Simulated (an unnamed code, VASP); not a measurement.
# SnS in two plane-wave programs, part 2 of 2

Aim: how closely do two programs agree when they are given the same cell, functional and k mesh? Of the first pair: The structure shown is the start of the unnamed-code relaxation below; VASP solves that cell, so the two are compared at the walk's first step.

VASP 6.6.1 and the unnamed code.

So far: Starting point; the unnamed code: relaxation, PBE; VASP: single point, PBE, start cell, pair 1.

### Step 3. VASP: single point, PBE, start cell, pair 1 (continued)

Level of this step: PBE; plane waves and PAW (Sn_d, S) (VASP).

Numbers of over 12 decimals in the logs are rounded to 6 here.

OUTCAR, selected parts (step 3):

```text
ion  position               nearest neighbor table
   1  0.000  0.000  0.365-   4 2.62   4 2.62   3 2.63
   2  0.500  0.500  0.267-   3 2.62   3 2.62   4 2.63
   3  0.130  0.000  0.278-   2 2.62   2 2.62   1 2.63
   4  0.630  0.500  0.354-   1 2.62   1 2.62   2 2.63

  LATTYP: Found a simple orthorhombic cell.
 ALAT       =     3.9230960000
 B/A-ratio  =     1.1791003840
 C/A-ratio  =     7.5373116029

 Subroutine GETGRP returns: Found  4 space group operations
 (whereof  2 operations were pure point group operations)

The static configuration has the point symmetry C_1h.
 The point group associated with its full space group is C_2v.

 Found     16 irreducible k-points:

   k-points           NKPTS =     16   k-points in BZ     NKDIM =     16   number of bands    NBANDS=     26

   dimension x,y,z NGX =    30 NGY =   28 NGZ =  196
   dimension x,y,z NGXF=    60 NGYF=   56 NGZF=  392

   ENCUT  =  400.0 eV  29.40 Ry    5.42 a.u.   7.54  6.40 48.22*2*pi/ulx,y,z

   NELECT =      40.0000    total number of electrons

 k-points in reciprocal lattice and weights: Automatic mesh
   0.00000000  0.00000000  0.00000000       0.024
   0.16666667  0.00000000  0.00000000       0.048
   0.33333333  0.00000000  0.00000000       0.048
   0.50000000  0.00000000  0.00000000       0.024
   0.00000000  0.14285714  0.00000000       0.048
   0.16666667  0.14285714  0.00000000       0.095
   0.33333333  0.14285714  0.00000000       0.095
   0.50000000  0.14285714  0.00000000       0.048
   0.00000000  0.28571429  0.00000000       0.048
[...]
0.33333333  0.42857143  0.00000000       0.095
   0.50000000  0.42857143  0.00000000       0.048

 dipolmoment           0.000000      0.000000      0.000009 electrons x Angstroem

 average (electrostatic) potential at core
       1-109.3361       2-109.3361       3 -93.8284       4 -93.8284

 E-fermi :  -2.1104

 k-point     1 :       0.0000    0.0000    0.0000
  band No.  band energies     occupation
    ...
     16      -5.8427      2.00000
     17      -5.5482      2.00000
     18      -4.4863      2.00000
     19      -4.3820      2.00000
     20      -2.9703      2.00000
     21      -1.1261      0.00000
     22       0.1712      0.00000
     23       0.7042      0.00000
     24       1.1160      0.00000
     25       1.8511      0.00000
    ...

 k-point     2 :       0.1667    0.0000    0.0000
  band No.  band energies     occupation
    ...
     16      -5.4621      2.00000
     17      -5.4354      2.00000
     18      -4.4840      2.00000
     19      -3.8586      2.00000
     20      -3.2359      2.00000
     21      -0.8476      0.00000
     22       0.0865      0.00000
     23       0.2261      0.00000
     24       1.2731      0.00000
     25       1.4854      0.00000
    ...

 k-point     3 :       0.3333    0.0000    0.0000
  band No.  band energies     occupation
    ...
     16      -5.1379      2.00000
     17      -4.8636      2.00000
     18      -4.5472      2.00000
     19      -3.6061      2.00000
     20      -3.0215      2.00000
     21      -0.8341      0.00000
     22      -0.2192      0.00000
     23       0.0495      0.00000
     24       1.0128      0.00000
     25       1.3936      0.00000
    ...

  Total        0.8281347      1.0137733     -0.1699255      0.0000000      0.0000000      0.0000000
  in kB        2.4726208      3.0268953     -0.5073587      0.0000000      0.0000000      0.0000000
  external PRESSURE =       1.6640524 kB  Pullay stress =       0.0000000 kB

  energy-cutoff  :      400.00
  volume of cell :      536.60
      direct lattice vectors                 reciprocal lattice vectors
     4.625724000  0.000000000  0.000000000     0.216182375  0.000000000  0.000000000
     0.000000000  3.923096000  0.000000000     0.000000000  0.254900721  0.000000000
     0.000000000  0.000000000 29.569597000     0.000000000  0.000000000  0.033818520

 POSITION                                       TOTAL-FORCE (eV/Angst)
 -----------------------------------------------------------------------------------
      0.00000      0.00000     10.78292         0.311905      0.000000      0.045424
      2.31286      1.96155      7.89812         0.311905      0.000000     -0.045424
      0.60134      0.00000      8.21840        -0.311905      0.000000      0.117856
      2.91421      1.96155     10.46264        -0.311905      0.000000     -0.117856
 -----------------------------------------------------------------------------------
    total drift:                                0.000375      0.000000      0.000408

  FREE ENERGIE OF THE ION-ELECTRON SYSTEM (eV)
  ---------------------------------------------------
  free  energy   TOTEN  =       -17.5029076341 eV

  energy  without entropy=      -17.5029076273  energy(sigma->0) =      -17.50290763

 vacuum level on the upper side and lower side of the slab         1.913         1.913

 total charge
# of ion       s       p       d       tot
------------------------------------------
    1        1.347   0.765   9.997  12.108
    2        1.347   0.765   9.997  12.108
    3        1.350   2.353   0.000   3.703
    4        1.350   2.353   0.000   3.703
--------------------------------------------------
tot          5.393   6.235  19.993  31.622

[... 3 further parts left out ...]
```

### Step 4. Comparison

Known differences besides the potentials themselves: the unnamed code cuts the interaction across the vacuum, VASP repeats the sheet with a dipole correction (LDIPOL); the cutoff is 420 eV in the unnamed code and 400 eV in VASP. Total energies have different zeros and are not compared.

Forces (eV/Å; atoms numbered as in POSCAR):

```tsv
atom	unnamed code x, y, z	VASP x, y, z
Sn1	0.303, 0.000, 0.042	0.312, 0.000, 0.045
Sn2	0.303, 0.000, -0.042	0.312, 0.000, -0.045
S3	-0.303, 0.000, 0.119	-0.312, 0.000, 0.118
S4	-0.303, 0.000, -0.119	-0.312, 0.000, -0.118
```

The forces differ by 5.2 meV/Å r.m.s., which is 2.8 % of the r.m.s. force of 0.187 eV/Å (both taken over all components). Where the cell holds vacuum, a pressure given here is an average over it and none of the material.

### Step 5. The unnamed code: relaxation, PBE

This run makes the geometry at which the two programs are then compared.

The structure compared here is the end of the unnamed-code relaxation.

This is the run of step 2 again, met here at its other cell.

### Step 6. VASP: single point, PBE, relaxed cell, pair 2

The same cell, functional, mesh and smearing now go to VASP, with its own data sets.

INCAR

```
SYSTEM = SnS
PREC = Accurate
ENCUT = 400
EDIFF = 1E-06
NELM = 120
ISMEAR = -1
SIGMA = 0.05
LREAL = .FALSE.
ALGO = Normal
GGA = PE
NBANDS = 26
LORBIT = 11
LWAVE = .FALSE.
LCHARG = .FALSE.
ISIF = 2
LDIPOL = .TRUE.
IDIPOL = 3
DIPOL = 0.5 0.5 0.316
LVHAR = .TRUE.
LASPH = .TRUE.
GGA_COMPAT = .FALSE.
EFERMI = MIDGAP
NELMDL = -8
KPAR = 2
```

POSCAR

```
SnS
1.0
    4.3046937442      0.0000000000      0.0000000000
    0.0000000000      4.0777772638      0.0000000000
    0.0000000000      0.0000000000     29.5695972967
Sn S
2 2
Direct
    0.0251219398      0.0000000000      0.3641231407
    0.5251219398      0.5000000000      0.2676419663
    0.1048780602      0.0000000000      0.2772522558
    0.6048780602      0.5000000000      0.3545128512
```

KPOINTS

```
Automatic mesh
0
Gamma
6 7 1
0 0 0
```

The projector-augmented-wave data sets are Sn_d and S (PBE family, release 64).

Launch:

```
mpirun -np 2 vasp_std
```

The log of the run:

```text
[... set-up lines as in an earlier step ...]
 entering main loop
       N       E                     dE             d eps       ncg     rms          rms(c)
DAV:   1     0.250462912068E+03    0.25046E+03   -0.15466E+04  1096   0.987E+02
DAV:   2     0.156062868120E+02   -0.23486E+03   -0.23029E+03  1002   0.249E+02
DAV:   3    -0.175699561748E+02   -0.33176E+02   -0.33047E+02  1150   0.105E+02
DAV:   4    -0.184054544153E+02   -0.83550E+00   -0.83058E+00   966   0.211E+01
[...]
DAV:  24    -0.175508302013E+02   -0.93929E-05   -0.36279E-07   754   0.160E-03    0.664E-04
DAV:  25    -0.175508327405E+02   -0.25392E-05   -0.70866E-08   750   0.886E-04    0.192E-04
DAV:  26    -0.175508335113E+02   -0.77076E-06   -0.75339E-09   602   0.419E-04
   1 F= -.17550834E+02 E0= -.17550834E+02  d E =-.165949E-07
```

Parts of OUTCAR (step 6):

```text
  Total        0.0156528      0.0051894     -0.0232922      0.0000000      0.0000000      0.0000000
  in kB        0.0483161      0.0160183     -0.0718968      0.0000000      0.0000000      0.0000000
  external PRESSURE =      -0.0025208 kB  Pullay stress =       0.0000000 kB

 POSITION                                       TOTAL-FORCE (eV/Angst)
 -----------------------------------------------------------------------------------
      0.10814      0.00000     10.76697         0.005260      0.000000      0.002084
      2.26049      2.03889      7.91407         0.005260      0.000000     -0.002084
      0.45147      0.00000      8.19824        -0.005260      0.000000     -0.004095
      2.60381      2.03889     10.48280        -0.005260      0.000000      0.004095
 -----------------------------------------------------------------------------------
    total drift:                               -0.001405      0.000000      0.000514

  FREE ENERGIE OF THE ION-ELECTRON SYSTEM (eV)
  ---------------------------------------------------
  free  energy   TOTEN  =       -17.5508335113 eV

  energy  without entropy=      -17.5508334947  energy(sigma->0) =      -17.55083350

[... 1 part as in an earlier step ...]

[... 2 further parts left out ...]
[key lines of the parts left out:]
E-fermi :  -1.9709
```

### Step 7. Side by side

Compared:

```tsv
quantity	unnamed code	VASP	difference
gap on the k mesh (eV)	1.631	1.629	+0.001
```

The largest component of a force difference here is 5 meV/Å. A gap on the mesh is an upper bound, since the band edges may lie between its points. Where the cell holds vacuum, a pressure given here is an average over it and none of the material.

### Step 8. Summary of results

- r.m.s. force difference (single point, PBE, start cell, pair 1): 5.2 meV/Å
- difference in gap on the k mesh (single point, PBE, relaxed cell, pair 2): 0.0010 eV

What this shows: The r.m.s. force difference is 5.2 meV/Å (single point, PBE, start cell, pair 1), within the 12 meV/Å picked in this series as the mark of a large difference. Such differences can come from data sets, numerical settings and the points named under the comparisons, not from the functional's error against experiment.

[Lines on the potential files, build, host, timing and source positions are cut from VASP's logs without a mark.]

[Logs are printed without paths, hosts, clocks, repeated set-up lines and the standing remarks that a program may print on its own settings, such as how far it seeks lower states.]

[Hosts, paths, dates, database ids (printed as entryN), source tags and the programs' standing remarks are cut or masked in the printed files.]

[VASP runs that did not converge can be left out without a line of their own.]
